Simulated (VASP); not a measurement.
# TiHg in VASP: further runs

Runs on TiHg. Level: r2SCAN. Tasks: single point, molecular dynamics.

All numbers are computed with VASP 6.6.1; they aren't measurements. Logs are shortened: lines on timing, memory, paths and dates and some standing lists are left out, and cuts for length are marked.

## 1. The cell of the first run

The typed cell holds 8 atoms: a = 6.018 Å, b = 6.018 Å, c = 4.041 Å, α = 90.00°, β = 90.00°, γ = 90.00°.

## 2. Single point, r2SCAN

Input file POSCAR:

```
TiHg
1.0
    6.0180000000      0.0000000000      0.0000000000
    0.0000000000      6.0180000000      0.0000000000
    0.0000000000      0.0000000000      4.0410000000
Ti Hg
4 4
Direct
    0.2504416750      0.2508496178      0.5020450384
    0.2514094384      0.7483753739      0.4978824548
    0.7506576936      0.2471158192      0.4996434051
    0.7540224327      0.7489451645      0.4996315268
   -0.0004039548      0.0007809904     -0.0009487751
    0.0003620804      0.5001543702      0.0027218510
    0.4996119973      0.0005643071      0.0008183618
    0.4988713858      0.4996252908     -0.0024011383
```

Input file INCAR.step1:

```
SYSTEM = TiHg
PREC = Accurate
ENCUT = 440
ISMEAR = -1
SIGMA = 0.1
LREAL = .False.
LASPH = .True.
NELM = 120
NBANDS = 58
GGA = PE
ALGO = Normal
EDIFF = 1E-5
LWAVE = .True.
LCHARG = .False.
GGA_COMPAT = .False.
```

Input file INCAR.step2:

```
SYSTEM = TiHg
PREC = Accurate
ENCUT = 440
EDIFF = 1E-6
ISMEAR = -1
SIGMA = 0.1
LREAL = .False.
LASPH = .True.
NELM = 120
ALGO = Normal
ISIF = 2
LWAVE = .False.
LCHARG = .False.
METAGGA = R2SCAN
LMIXTAU = .True.
NBANDS = 58
ISTART = 1
GGA_COMPAT = .False.
```

Input file KPOINTS:

```
regular mesh
0
Gamma
  2 2 2
  0 0 0
```

Potentials or basis: VASP PAW PBE potentials, release 64 (Ti_sv, Hg).

Run with:

```
cat potpaw_PBE.64/Ti_sv/POTCAR potpaw_PBE.64/Hg/POTCAR > POTCAR
cp INCAR.step1 INCAR
mpirun -np 1 vasp_std > vasp.out
cp INCAR.step2 INCAR
mpirun -np 1 vasp_std > vasp.out
```

OUTCAR:

```text
SYSTEM = TiHg
   PREC = Accurate
   ENCUT = 440
   EDIFF = 1E-6
   ISMEAR = -1
   LREAL = .False.
   LASPH = .True.
   NELM = 120
   ISIF = 2
   METAGGA = R2SCAN
   ISTART = 1

 ion  position               nearest neighbor table
   1  0.250  0.251  0.502-   8 2.91   5 2.93   7 2.93   6 2.93   6 2.93   7 2.94   8 2.94   5 2.95

   2  0.251  0.748  0.498-   6 2.92   8 2.92   8 2.92   7 2.93   7 2.94   5 2.94   6 2.95   5 2.95

   3  0.751  0.247  0.500-   5 2.92   5 2.92   7 2.92   7 2.93   6 2.93   8 2.94   6 2.95   8 2.95

   4  0.754  0.749  0.500-   6 2.91   5 2.92   6 2.93   5 2.93   8 2.94   7 2.95   8 2.95   7 2.96

   5  1.000  0.001  0.999-   3 2.92   3 2.92   4 2.92   4 2.93   1 2.93   2 2.94   1 2.95   2 2.95
                             6 3.01   7 3.01   7 3.01   6 3.01
   6  0.000  0.500  0.003-   4 2.91   2 2.92   4 2.93   1 2.93   3 2.93   1 2.93   2 2.95   3 2.95
                             8 3.00   5 3.01   5 3.01   8 3.02
   7  0.500  0.001  0.001-   3 2.92   2 2.93   1 2.93   3 2.93   1 2.94   2 2.94   4 2.95   4 2.96
                             8 3.00   5 3.01   5 3.01   8 3.01
   8  0.499  0.500  0.998-   1 2.91   2 2.92   2 2.92   1 2.94   3 2.94   4 2.94   3 2.95   4 2.95
                             6 3.00   7 3.00   7 3.01   6 3.02

  LATTYP: Found a simple tetragonal cell.
 ALAT       =     6.0180000000
 C/A-ratio  =     0.6714855434

  Lattice vectors:

 A1 = (   6.0180000000,   0.0000000000,   0.0000000000)
 A2 = (   0.0000000000,   6.0180000000,   0.0000000000)
 A3 = (   0.0000000000,   0.0000000000,   4.0410000000)

Analysis of symmetry for initial positions (statically):
=====================================================================
 Subroutine PRICEL returns:
 Original cell was already a primitive cell.

 Routine SETGRP: Setting up the symmetry group for a
 simple tetragonal supercell.

 Subroutine GETGRP returns: Found  1 space group operations
 (whereof  1 operations were pure point group operations)
 out of a pool of 16 trial point group operations.

The static configuration has the point symmetry C_1 .

Analysis of symmetry for dynamics (positions and initial velocities):
=====================================================================
 Subroutine PRICEL returns:
 Original cell was already a primitive cell.

 Routine SETGRP: Setting up the symmetry group for a
 simple tetragonal supercell.

 Subroutine GETGRP returns: Found  1 space group operations
 (whereof  1 operations were pure point group operations)
 out of a pool of 16 trial point group operations.

The dynamic configuration has the point symmetry C_1 .

 Subroutine INISYM returns: Found  1 space group operations
 (whereof  1 operations are pure point group operations),
 and found     1 'primitive' translations

----------------------------------------------------------------------------------------

                                     Primitive cell

  volume of cell :     146.3502

  direct lattice vectors                    reciprocal lattice vectors
     6.018000000  0.000000000  0.000000000     0.166168162  0.000000000  0.000000000
     0.000000000  6.018000000  0.000000000     0.000000000  0.166168162  0.000000000
     0.000000000  0.000000000  4.041000000     0.000000000  0.000000000  0.247463499

  length of vectors
     6.018000000  6.018000000  4.041000000     0.166168162  0.166168162  0.247463499

  position of ions in fractional coordinates (direct lattice)
     0.250441675  0.250849618  0.502045038
     0.251409438  0.748375374  0.497882455
     0.750657694  0.247115819  0.499643405
     0.754022433  0.748945165  0.499631527
     0.999596045  0.000780990  0.999051225
     0.000362080  0.500154370  0.002721851
     0.499611997  0.000564307  0.000818362
     0.498871386  0.499625291  0.997598862

  ion indices of the primitive-cell ions
   primitive index   ion index
                 1           1
                 2           2
                 3           3
                 4           4
                 5           5
                 6           6
                 7           7
                 8           8

----------------------------------------------------------------------------------------

 KPOINTS: regular mesh

Automatic generation of k-mesh.
 Grid dimensions read from file:
 generate k-points for:    2    2    2

 Generating k-lattice:

  Cartesian coordinates                     Fractional coordinates (reciprocal lattice)
     0.083084081  0.000000000  0.000000000     0.500000000  0.000000000  0.000000000
     0.000000000  0.083084081  0.000000000     0.000000000  0.500000000  0.000000000
     0.000000000  0.000000000  0.123731750     0.000000000  0.000000000  0.500000000

  Length of vectors
     0.083084081  0.083084081  0.123731750

  Shift w.r.t. Gamma in fractional coordinates (k-lattice)
     0.000000000  0.000000000  0.000000000

 Subroutine IBZKPT returns following result:
 ===========================================

 Found      8 irreducible k-points:

 Following reciprocal coordinates:
            Coordinates               Weight
  0.000000  0.000000  0.000000      1.000000
  0.500000  0.000000  0.000000      1.000000
  0.000000  0.500000  0.000000      1.000000
  0.500000  0.500000  0.000000      1.000000
  0.000000  0.000000  0.500000      1.000000
  0.500000  0.000000  0.500000      1.000000
  0.000000  0.500000  0.500000      1.000000
  0.500000  0.500000  0.500000      1.000000
   k-points           NKPTS =      8   k-points in BZ     NKDIM =      8   number of bands    NBANDS=     58
   number of dos      NEDOS =    301   number of ions     NIONS =      8
   total plane-waves  NPLWV =  49392
   dimension x,y,z NGX =    42 NGY =   42 NGZ =   28
   dimension x,y,z NGXF=    84 NGYF=   84 NGZF=   56
   ions per type =               4   4
   NGX,Y,Z   is equivalent  to a cutoff of  11.60, 11.60, 11.52 a.u.
   NGXF,Y,Z  is equivalent  to a cutoff of  23.20, 23.20, 23.04 a.u.
 SYSTEM =  TiHg
   PREC   = accura    normal or accurate (medium, high low for compatibility)
   ISTART =      1    job   : 0-new  1-cont  2-samecut
   ICHARG =      0    charge: 1-file 2-atom 10-const
   ISPIN  =      1    spin polarized calculation?
   LNONCOLLINEAR =      F non collinear calculations
   LSORBIT =      F    spin-orbit coupling
   LASPH  =      T    aspherical Exc in radial PAW
   ENCUT  =  440.0 eV  32.34 Ry    5.69 a.u.  10.29 10.29  6.91*2*pi/ulx,y,z
   NELM   =    120;   NELMIN=  2; NELMDL=  0     # of ELM steps
   EDIFF  = 0.1E-05   stopping-criterion for ELM
   LREAL  =      F    real-space projection
   EDIFFG = 0.1E-04   stopping-criterion for IOM
   NSW    =      0    number of steps for IOM
   IBRION =     -1    ionic relax: 0-MD 1-quasi-New 2-CG
   NFREE  =      0    steps in history (QN), initial steepest desc. (CG)
   ISIF   =      2    stress and relaxation
   ISYM   =      2    0-nonsym 1-usesym 2-fastsym
   POTIM  = 0.5000    time-step for ionic-motion
   TEBEG  =    0.0;   TEEND  =   0.0 temperature during run
   PSTRESS=    0.0 pullay stress
   NELECT =      96.0000    total number of electrons
   NUPDOWN=      -1.0000    fix difference up-down
   EMIN   =  10.00;   EMAX   =-10.00  energy-range for DOS
   EFERMI =   0.00;   METHOD = LEGACY
   ISMEAR =    -1;   SIGMA  =   0.10  broadening in eV -4-tet -1-fermi 0-gaus
   EFERMI_NEDOS =   21; number of points for ismear=-14 and -15
   IALGO  =     38    algorithm
   IMIX   =      4    mixing-type and parameters
     AMIX     =   0.40;   BMIX     =  1.00
     AMIX_MAG =   1.60;   BMIX_MAG =  1.00
  volume/ion in A,a.u.               =      18.29       123.45
  Fermi-wavevector in a.u.,A,eV,Ry     =   1.422441  2.688023 27.529178  2.023338
  Thomas-Fermi vector in A             =   2.543144
   LORBIT       =      0    0 simple, 1 ext, 2 COOP (PROOUT), +10 PAW based schemes
   METAGGA = R2SCAN    functional components
   LHFCALC =     F    Hartree Fock is set to
   AEXX    =    0.0000 exact exchange contribution
   IVDW    =     0    specifies the selected vdW correction
   LEPSILON=     F    determine dielectric tensor
   LRPA    =     F    only Hartree local field effects (RPA)
 non-spin polarized calculation
  energy-cutoff  :      440.00
  volume of cell :      146.35
 maximum number of plane-waves:      3081
 NGX is ok and might be reduce to    42
   NGX = 21   NGY = 21   NGZ = 13

 number of electron      96.0000001 magnetization

 Free energy of the ion-electron system (eV)
  ---------------------------------------------------
  ext. energy  EPLUGINS =         0.00000000
  ---------------------------------------------------
  free energy    TOTEN  =      -249.46879632 eV

  energy without entropy =     -249.05293433  energy(sigma->0) =     -249.26086533

 E-fermi :   6.6627     XC(G=0): -12.7405

 val. band max:        6.6618933671   @ k =   0.5000   0.5000   0.0000
 cond. band min:       6.6740807926   @ k =   0.5000   0.5000   0.0000
 fundamental gap:      0.0121874254
 Fermi energy:         6.6626677904

 k-point     1 :       0.0000    0.0000    0.0000
  band No.  band energies     occupation
      1     -52.8934      2.00000
      2     -52.8641      2.00000
      3     -52.8641      2.00000
      4     -52.8357      2.00000
      5     -28.2456      2.00000
      6     -28.2183      2.00000
[... 50 lines left out ...]
     57       8.4669      0.00000
     58       8.4673      0.00000

 k-point     2 :       0.5000    0.0000    0.0000
  band No.  band energies     occupation
      1     -52.8807      2.00000
      2     -52.8768      2.00000
      3     -52.8518      2.00000
      4     -52.8479      2.00000
      5     -28.2337      2.00000
      6     -28.2302      2.00000
[... 50 lines left out ...]
     57       8.5776      0.00000
     58       8.5966      0.00000

 k-point     3 :       0.0000    0.5000    0.0000
  band No.  band energies     occupation
      1     -52.8807      2.00000
      2     -52.8767      2.00000
      3     -52.8518      2.00000
      4     -52.8478      2.00000
      5     -28.2336      2.00000
      6     -28.2303      2.00000
[... 50 lines left out ...]
     57       8.5852      0.00000
     58       8.5896      0.00000

 k-point     4 :       0.5000    0.5000    0.0000
  band No.  band energies     occupation
      1     -52.8685      2.00000
      2     -52.8645      2.00000
      3     -52.8641      2.00000
      4     -52.8602      2.00000
      5     -28.2208      2.00000
      6     -28.2173      2.00000
[... 50 lines left out ...]
     57       8.1458      0.00000
     58       8.1584      0.00000

 k-point     5 :       0.0000    0.0000    0.5000
  band No.  band energies     occupation
      1     -52.8925      2.00000
      2     -52.8637      2.00000
      3     -52.8636      2.00000
      4     -52.8354      2.00000
      5     -28.2646      2.00000
      6     -28.2268      2.00000
[... 50 lines left out ...]
     57       8.4723      0.00000
     58       8.6665      0.00000

 k-point     6 :       0.5000    0.0000    0.5000
  band No.  band energies     occupation
      1     -52.8801      2.00000
      2     -52.8762      2.00000
      3     -52.8514      2.00000
      4     -52.8475      2.00000
      5     -28.2475      2.00000
      6     -28.2440      2.00000
[... 50 lines left out ...]
     57       8.6522      0.00000
     58       8.6588      0.00000

 k-point     7 :       0.0000    0.5000    0.5000
  band No.  band energies     occupation
      1     -52.8801      2.00000
      2     -52.8761      2.00000
      3     -52.8514      2.00000
      4     -52.8475      2.00000
      5     -28.2474      2.00000
      6     -28.2441      2.00000
[... 50 lines left out ...]
     57       8.6524      0.00000
     58       8.6568      0.00000

 k-point     8 :       0.5000    0.5000    0.5000
  band No.  band energies     occupation
      1     -52.8680      2.00000
      2     -52.8640      2.00000
      3     -52.8636      2.00000
      4     -52.8597      2.00000
      5     -28.2330      2.00000
      6     -28.2295      2.00000
[... 50 lines left out ...]
     57       8.8892      0.00000
     58       8.9111      0.00000

------------------------ aborting loop because EDIFF is reached ----------------------------------------

  FORCE on cell =-STRESS in cart. coord.  units (eV):
  Direction    XX          YY          ZZ          XY          YZ          ZX
  --------------------------------------------------------------------------------------
  -------------------------------------------------------------------------------------
  Total        0.1060474      0.1042036      2.9317426     -0.0005230      0.0075822      0.0045354
  in kB        1.1609608      1.1407749     32.0954299     -0.0057250      0.0830064      0.0496520
  external PRESSURE =      11.4657219 kB  Pullay stress =       0.0000000 kB

 VOLUME and BASIS-vectors are now :
 -----------------------------------------------------------------------------
  energy-cutoff  :      440.00
  volume of cell :      146.35
      direct lattice vectors                 reciprocal lattice vectors
     6.018000000  0.000000000  0.000000000     0.166168162  0.000000000  0.000000000
     0.000000000  6.018000000  0.000000000     0.000000000  0.166168162  0.000000000
     0.000000000  0.000000000  4.041000000     0.000000000  0.000000000  0.247463499

 POSITION                                       TOTAL-FORCE (eV/Angst)
 -----------------------------------------------------------------------------------
      1.50716      1.50961      2.02876        -0.032518     -0.028288     -0.027395
      1.51298      4.50372      2.01194        -0.026927      0.053189      0.027490
      4.51746      1.48714      2.01906        -0.003162      0.077359     -0.024256
      4.53771      4.50715      2.01901        -0.084416      0.003484      0.046883
      6.01557      0.00470      4.03717         0.037741     -0.046047     -0.000485
      0.00218      3.00993      0.01100        -0.005987     -0.015820     -0.036373
      3.00666      0.00340      0.00331         0.034824     -0.049696     -0.005420
      3.00221      3.00675      4.03130         0.080444      0.005818      0.019556
 -----------------------------------------------------------------------------------
    total drift:                                0.003279     -0.003004      0.000681

  FREE ENERGIE OF THE ION-ELECTRON SYSTEM (eV)
  ---------------------------------------------------
  free  energy   TOTEN  =      -249.4687963246 eV

  energy  without entropy=     -249.0529343259  energy(sigma->0) =     -249.26086533
```

Run time: 3.5 min. Hardware: 1 thread of Intel Xeon Platinum 8488C (Sapphire Rapids), shared host; peak memory 0.24 GiB.

Results:

```
Free energy            : -249.4688 eV
Pressure               : 1.1 GPa
Largest force          : 0.097 eV/Å
Band gap on the k mesh : zero (bands 48 and 49 overlap by 0.54 eV)
```

Forces on the atoms (eV/Å):
```
Ti  -0.033 -0.028 -0.027
Ti  -0.027  0.053  0.027
Ti  -0.003  0.077 -0.024
Ti  -0.084  0.003  0.047
Hg   0.038 -0.046  0.000
Hg  -0.006 -0.016 -0.036
Hg   0.035 -0.050 -0.005
Hg   0.080  0.006  0.020
```

Levels at points of the mesh, in eV from the Fermi level:
```
           k point  band 47  band 48  band 49  band 50  band 51  band 52
(0.00, 0.00, 0.00)    -0.56    -0.41    -0.08    -0.07     0.97     1.16
(0.50, 0.00, 0.00)    -0.14    -0.13    -0.05    -0.02     0.61     0.63
(0.00, 0.50, 0.00)    -0.14    -0.13    -0.04    -0.03     0.61     0.62
(0.50, 0.50, 0.00)     0.01     0.02     0.14     0.15     0.16     0.16
(0.00, 0.00, 0.50)    -1.26    -1.03    -0.48    -0.48     0.79     1.02
(0.50, 0.00, 0.50)    -0.44    -0.43     0.56     0.59     0.82     0.85
(0.00, 0.50, 0.50)    -0.44    -0.43     0.56     0.58     0.83     0.84
(0.50, 0.50, 0.50)     0.05     0.07     0.46     0.48     0.49     0.51
```

Caveat: the k points lie up to 0.78 Å⁻¹ apart, too coarse for converged energies and pressures of a metal; the PAW data sets were made with another functional, which shifts forces and pressure a little; spin-orbit coupling is left out, which moves the levels of the heavy elements.

(Part 1 of 2 ends here.)

The gap in the log of VASP goes by the Fermi energy; the results here count the filled bands.